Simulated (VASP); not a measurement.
# YbAg (Pm-3m) in VASP: single point with r2SCAN

Aim: the single point of YbAg with r2SCAN.

Program: VASP 6.6.1. These are calculated values, not measurements. Logs are shortened: lines on timing, memory, paths and dates and some standing lists are left out, and cuts for length are marked.

## 1. The crystal as given

It takes space group Pm-3m (No. 221, cubic). The conventional cell has a = 3.679 Å, b = 3.679 Å, c = 3.679 Å, α = 90.00°, β = 90.00°, γ = 90.00°. Around Yb (site symmetry m-3m) lie 8 Ag at 3.19 Å. Ag (site symmetry m-3m) is surrounded by 8 Yb at 3.19 Å.

## 2. Single point, r2SCAN

Contents of POSCAR:

```
YbAg
1.0
    3.6787000000      0.0000000000      0.0000000000
    0.0000000000      3.6787000000      0.0000000000
    0.0000000000      0.0000000000      3.6787000000
Yb Ag
1 1
Direct
    0.5000000000      0.5000000000      0.5000000000
    0.0000000000      0.0000000000      0.0000000000
```

Contents of INCAR.step1:

```
SYSTEM = YbAg
PREC = Accurate
ENCUT = 520
ISMEAR = -1
SIGMA = 0.1
LREAL = .FALSE.
LASPH = .TRUE.
NELM = 80
NBANDS = 24
GGA = PE
ALGO = Normal
EDIFF = 1E-4
LWAVE = .TRUE.
LCHARG = .FALSE.
```

Contents of INCAR.step2:

```
SYSTEM = YbAg
PREC = Accurate
ENCUT = 520
EDIFF = 1E-6
ISMEAR = -1
SIGMA = 0.1
LREAL = .FALSE.
LASPH = .TRUE.
NELM = 80
ALGO = Normal
ISIF = 2
LWAVE = .FALSE.
LCHARG = .FALSE.
METAGGA = R2SCAN
LMIXTAU = .TRUE.
NBANDS = 24
ISTART = 1
```

Contents of KPOINTS:

```
Automatic mesh
0
G
  6 6 6
  0 0 0
```

Potentials or basis: VASP PAW PBE potentials, release 64 (Yb, Ag).

The run is started by

```
$ cat potpaw_PBE.64/Yb/POTCAR potpaw_PBE.64/Ag/POTCAR > POTCAR
$ cp INCAR.step1 INCAR
$ mpirun -np 1 vasp_std > vasp.out
$ cp INCAR.step2 INCAR
$ mpirun -np 1 vasp_std > vasp.out
```

OUTCAR:

```text
SYSTEM = YbAg
   PREC = Accurate
   ENCUT = 520
   EDIFF = 1E-6
   ISMEAR = -1
   LREAL = .FALSE.
   LASPH = .TRUE.
   NELM = 80
   ISIF = 2
   METAGGA = R2SCAN
   ISTART = 1

 ion  position               nearest neighbor table
   1  0.500  0.500  0.500-   2 3.19   2 3.19   2 3.19   2 3.19   2 3.19   2 3.19   2 3.19   2 3.19

   2  0.000  0.000  0.000-   1 3.19   1 3.19   1 3.19   1 3.19   1 3.19   1 3.19   1 3.19   1 3.19

  LATTYP: Found a simple cubic cell.
 ALAT       =     3.6787000000

  Lattice vectors:

 A1 = (   3.6787000000,   0.0000000000,   0.0000000000)
 A2 = (   0.0000000000,   3.6787000000,   0.0000000000)
 A3 = (   0.0000000000,   0.0000000000,   3.6787000000)

Analysis of symmetry for initial positions (statically):
=====================================================================
 Subroutine PRICEL returns:
 Original cell was already a primitive cell.

 Routine SETGRP: Setting up the symmetry group for a
 simple cubic supercell.

 Subroutine GETGRP returns: Found 48 space group operations
 (whereof 48 operations were pure point group operations)
 out of a pool of 48 trial point group operations.

The static configuration has the point symmetry O_h .

Analysis of symmetry for dynamics (positions and initial velocities):
=====================================================================
 Subroutine PRICEL returns:
 Original cell was already a primitive cell.

 Routine SETGRP: Setting up the symmetry group for a
 simple cubic supercell.

 Subroutine GETGRP returns: Found 48 space group operations
 (whereof 48 operations were pure point group operations)
 out of a pool of 48 trial point group operations.

The dynamic configuration has the point symmetry O_h .

 Subroutine INISYM returns: Found 48 space group operations
 (whereof 48 operations are pure point group operations),
 and found     1 'primitive' translations

----------------------------------------------------------------------------------------

                                     Primitive cell

  volume of cell :      49.7832

  direct lattice vectors                    reciprocal lattice vectors
     3.678700000  0.000000000  0.000000000     0.271835159  0.000000000  0.000000000
     0.000000000  3.678700000  0.000000000     0.000000000  0.271835159  0.000000000
     0.000000000  0.000000000  3.678700000     0.000000000  0.000000000  0.271835159

  length of vectors
     3.678700000  3.678700000  3.678700000     0.271835159  0.271835159  0.271835159

  position of ions in fractional coordinates (direct lattice)
     0.500000000  0.500000000  0.500000000
     0.000000000  0.000000000  0.000000000

  ion indices of the primitive-cell ions
   primitive index   ion index
                 1           1
                 2           2

----------------------------------------------------------------------------------------

 KPOINTS: Automatic mesh

Automatic generation of k-mesh.
 Grid dimensions read from file:
 generate k-points for:    6    6    6

 Generating k-lattice:

  Cartesian coordinates                     Fractional coordinates (reciprocal lattice)
     0.045305860  0.000000000  0.000000000     0.166666667  0.000000000  0.000000000
     0.000000000  0.045305860  0.000000000     0.000000000  0.166666667  0.000000000
     0.000000000  0.000000000  0.045305860     0.000000000  0.000000000  0.166666667

  Length of vectors
     0.045305860  0.045305860  0.045305860

  Shift w.r.t. Gamma in fractional coordinates (k-lattice)
     0.000000000  0.000000000  0.000000000

 Subroutine IBZKPT returns following result:
 ===========================================

 Found     20 irreducible k-points:

 Following reciprocal coordinates:
            Coordinates               Weight
  0.000000  0.000000  0.000000      1.000000
  0.166667  0.000000  0.000000      6.000000
  0.333333  0.000000  0.000000      6.000000
  0.500000  0.000000  0.000000      3.000000
  0.166667  0.166667  0.000000     12.000000
  0.333333  0.166667  0.000000     24.000000
[... 12 lines left out ...]
  0.500000  0.500000  0.333333      6.000000
  0.500000  0.500000  0.500000      1.000000
   k-points           NKPTS =     20   k-points in BZ     NKDIM =     20   number of bands    NBANDS=     24
   number of dos      NEDOS =    301   number of ions     NIONS =      2
   total plane-waves  NPLWV =  21952
   dimension x,y,z NGX =    28 NGY =   28 NGZ =   28
   dimension x,y,z NGXF=    56 NGYF=   56 NGZF=   56
   ions per type =               1   1
   NGX,Y,Z   is equivalent  to a cutoff of  12.65, 12.65, 12.65 a.u.
   NGXF,Y,Z  is equivalent  to a cutoff of  25.31, 25.31, 25.31 a.u.
 SYSTEM =  YbAg
   PREC   = accura    normal or accurate (medium, high low for compatibility)
   ISTART =      1    job   : 0-new  1-cont  2-samecut
   ICHARG =      0    charge: 1-file 2-atom 10-const
   ISPIN  =      1    spin polarized calculation?
   LNONCOLLINEAR =      F non collinear calculations
   LSORBIT =      F    spin-orbit coupling
   LASPH  =      T    aspherical Exc in radial PAW
   ENCUT  =  520.0 eV  38.22 Ry    6.18 a.u.   6.84  6.84  6.84*2*pi/ulx,y,z
   NELM   =     80;   NELMIN=  2; NELMDL=  0     # of ELM steps
   EDIFF  = 0.1E-05   stopping-criterion for ELM
   LREAL  =      F    real-space projection
   EDIFFG = 0.1E-04   stopping-criterion for IOM
   NSW    =      0    number of steps for IOM
   IBRION =     -1    ionic relax: 0-MD 1-quasi-New 2-CG
   NFREE  =      0    steps in history (QN), initial steepest desc. (CG)
   ISIF   =      2    stress and relaxation
   ISYM   =      2    0-nonsym 1-usesym 2-fastsym
   POTIM  = 0.5000    time-step for ionic-motion
   TEBEG  =    0.0;   TEEND  =   0.0 temperature during run
   PSTRESS=    0.0 pullay stress
   NELECT =      35.0000    total number of electrons
   NUPDOWN=      -1.0000    fix difference up-down
   EMIN   =  10.00;   EMAX   =-10.00  energy-range for DOS
   EFERMI =   0.00;   METHOD = LEGACY
   ISMEAR =    -1;   SIGMA  =   0.10  broadening in eV -4-tet -1-fermi 0-gaus
   EFERMI_NEDOS =   21; number of points for ismear=-14 and -15
   IALGO  =     38    algorithm
   IMIX   =      4    mixing-type and parameters
     AMIX     =   0.40;   BMIX     =  1.00
     AMIX_MAG =   1.60;   BMIX_MAG =  1.00
  volume/ion in A,a.u.               =      24.89       167.98
  Fermi-wavevector in a.u.,A,eV,Ry     =   1.455693  2.750861 28.831320  2.119042
  Thomas-Fermi vector in A             =   2.572698
   LORBIT       =      0    0 simple, 1 ext, 2 COOP (PROOUT), +10 PAW based schemes
   METAGGA = R2SCAN    functional components
   LHFCALC =     F    Hartree Fock is set to
   AEXX    =    0.0000 exact exchange contribution
   IVDW    =     0    specifies the selected vdW correction
   LEPSILON=     F    determine dielectric tensor
   LRPA    =     F    only Hartree local field effects (RPA)
 non-spin polarized calculation
  energy-cutoff  :      520.00
  volume of cell :       49.78
 maximum number of plane-waves:      1376
 NGX is ok and might be reduce to    28
   NGX = 13   NGY = 13   NGZ = 13

 number of electron      35.0000007 magnetization

 Free energy of the ion-electron system (eV)
  ---------------------------------------------------
  ext. energy  EPLUGINS =         0.00000000
  ---------------------------------------------------
  free energy    TOTEN  =       -57.60961754 eV

  energy without entropy =      -57.49243839  energy(sigma->0) =      -57.55102796

 E-fermi :   4.1050     XC(G=0): -11.4444

 val. band max:        3.9790679606   @ k =   0.3333   0.1667   0.0000
 cond. band min:       4.1881500329   @ k =   0.3333   0.1667   0.1667
 fundamental gap:      0.2090820723
 Fermi energy:         4.1049517771

 k-point     1 :       0.0000    0.0000    0.0000
  band No.  band energies     occupation
      1     -49.2778      2.00000
      2     -20.8994      2.00000
      3     -20.8994      2.00000
      4     -20.8994      2.00000
      5      -2.4428      2.00000
      6      -1.4228      2.00000
[... 16 lines left out ...]
     23      10.3345      0.00000
     24      10.3345      0.00000

 k-point     2 :       0.1667    0.0000    0.0000
  band No.  band energies     occupation
      1     -49.2762      2.00000
      2     -20.9503      2.00000
      3     -20.8955      2.00000
      4     -20.8955      2.00000
      5      -2.0276      2.00000
      6      -1.3762      2.00000
[... 16 lines left out ...]
     23      10.2848      0.00000
     24      12.2861      0.00000

 k-point     3 :       0.3333    0.0000    0.0000
  band No.  band energies     occupation
      1     -49.2731      2.00000
      2     -21.0505      2.00000
      3     -20.8879      2.00000
      4     -20.8879      2.00000
      5      -1.2799      2.00000
      6      -1.2454      2.00000
[... 16 lines left out ...]
     23      10.1850      0.00000
     24      14.4984      0.00000

 k-point     4 :       0.5000    0.0000    0.0000
  band No.  band energies     occupation
      1     -49.2715      2.00000
      2     -21.0997      2.00000
      3     -20.8840      2.00000
      4     -20.8840      2.00000
      5      -1.2302      2.00000
      6      -1.0677      2.00000
[... 16 lines left out ...]
     23      11.2125      0.00000
     24      14.3439      0.00000

 k-point     5 :       0.1667    0.1667    0.0000
  band No.  band energies     occupation
      1     -49.2747      2.00000
      2     -20.9487      2.00000
      3     -20.9423      2.00000
      4     -20.8915      2.00000
      5      -1.6783      2.00000
      6      -1.2875      2.00000
[... 343 lines left out ...]
 k-point    18 :       0.5000    0.3333    0.3333
  band No.  band energies     occupation
      1     -49.2624      2.00000
      2     -21.0599      2.00000
      3     -21.0092      2.00000
      4     -21.0085      2.00000
      5      -1.2399      2.00000
      6      -1.0875      2.00000
[... 16 lines left out ...]
     23      10.0285      0.00000
     24      11.6745      0.00000

 k-point    19 :       0.5000    0.5000    0.3333
  band No.  band energies     occupation
      1     -49.2609      2.00000
      2     -21.0543      2.00000
      3     -21.0543      2.00000
      4     -21.0040      2.00000
      5      -1.2237      2.00000
      6      -1.1034      2.00000
[... 16 lines left out ...]
     23      10.0332      0.00000
     24      11.5990      0.00000

 k-point    20 :       0.5000    0.5000    0.5000
  band No.  band energies     occupation
      1     -49.2593      2.00000
      2     -21.0495      2.00000
      3     -21.0495      2.00000
      4     -21.0495      2.00000
      5      -1.1352      2.00000
      6      -1.1352      2.00000
[... 16 lines left out ...]
     23      10.4180      0.00000
     24      11.6419      0.00000

------------------------ aborting loop because EDIFF is reached ----------------------------------------

  FORCE on cell =-STRESS in cart. coord.  units (eV):
  Direction    XX          YY          ZZ          XY          YZ          ZX
  --------------------------------------------------------------------------------------
  -------------------------------------------------------------------------------------
  Total       -0.8875047     -0.8875047     -0.8875047      0.0000000      0.0000000      0.0000000
  in kB      -28.5626252    -28.5626252    -28.5626252      0.0000000      0.0000000      0.0000000
  external PRESSURE =     -28.5626252 kB  Pullay stress =       0.0000000 kB

 VOLUME and BASIS-vectors are now :
 -----------------------------------------------------------------------------
  energy-cutoff  :      520.00
  volume of cell :       49.78
      direct lattice vectors                 reciprocal lattice vectors
     3.678700000  0.000000000  0.000000000     0.271835159  0.000000000  0.000000000
     0.000000000  3.678700000  0.000000000     0.000000000  0.271835159  0.000000000
     0.000000000  0.000000000  3.678700000     0.000000000  0.000000000  0.271835159

 POSITION                                       TOTAL-FORCE (eV/Angst)
 -----------------------------------------------------------------------------------
      1.83935      1.83935      1.83935         0.000000      0.000000      0.000000
      0.00000      0.00000      0.00000         0.000000      0.000000      0.000000
 -----------------------------------------------------------------------------------
    total drift:                                0.000000      0.000000      0.000000

  FREE ENERGIE OF THE ION-ELECTRON SYSTEM (eV)
  ---------------------------------------------------
  free  energy   TOTEN  =       -57.6096175372 eV

  energy  without entropy=      -57.4924383881  energy(sigma->0) =      -57.55102796
```

Run time: 2.4 min. Hardware: 1 thread of Intel Xeon 6975P-C, shared host; peak memory 0.19 GiB.

Results:

- Free energy: -57.6096 eV
- Pressure: -2.9 GPa
- Band gap on the k mesh: none (metal or under the smearing width)

Caveat: the PAW data sets were made with another functional, which shifts forces and pressure a little; without U or exact exchange the f levels are misplaced, which can shift volumes. The run has no spin-orbit coupling, so splittings on Yb are missing.
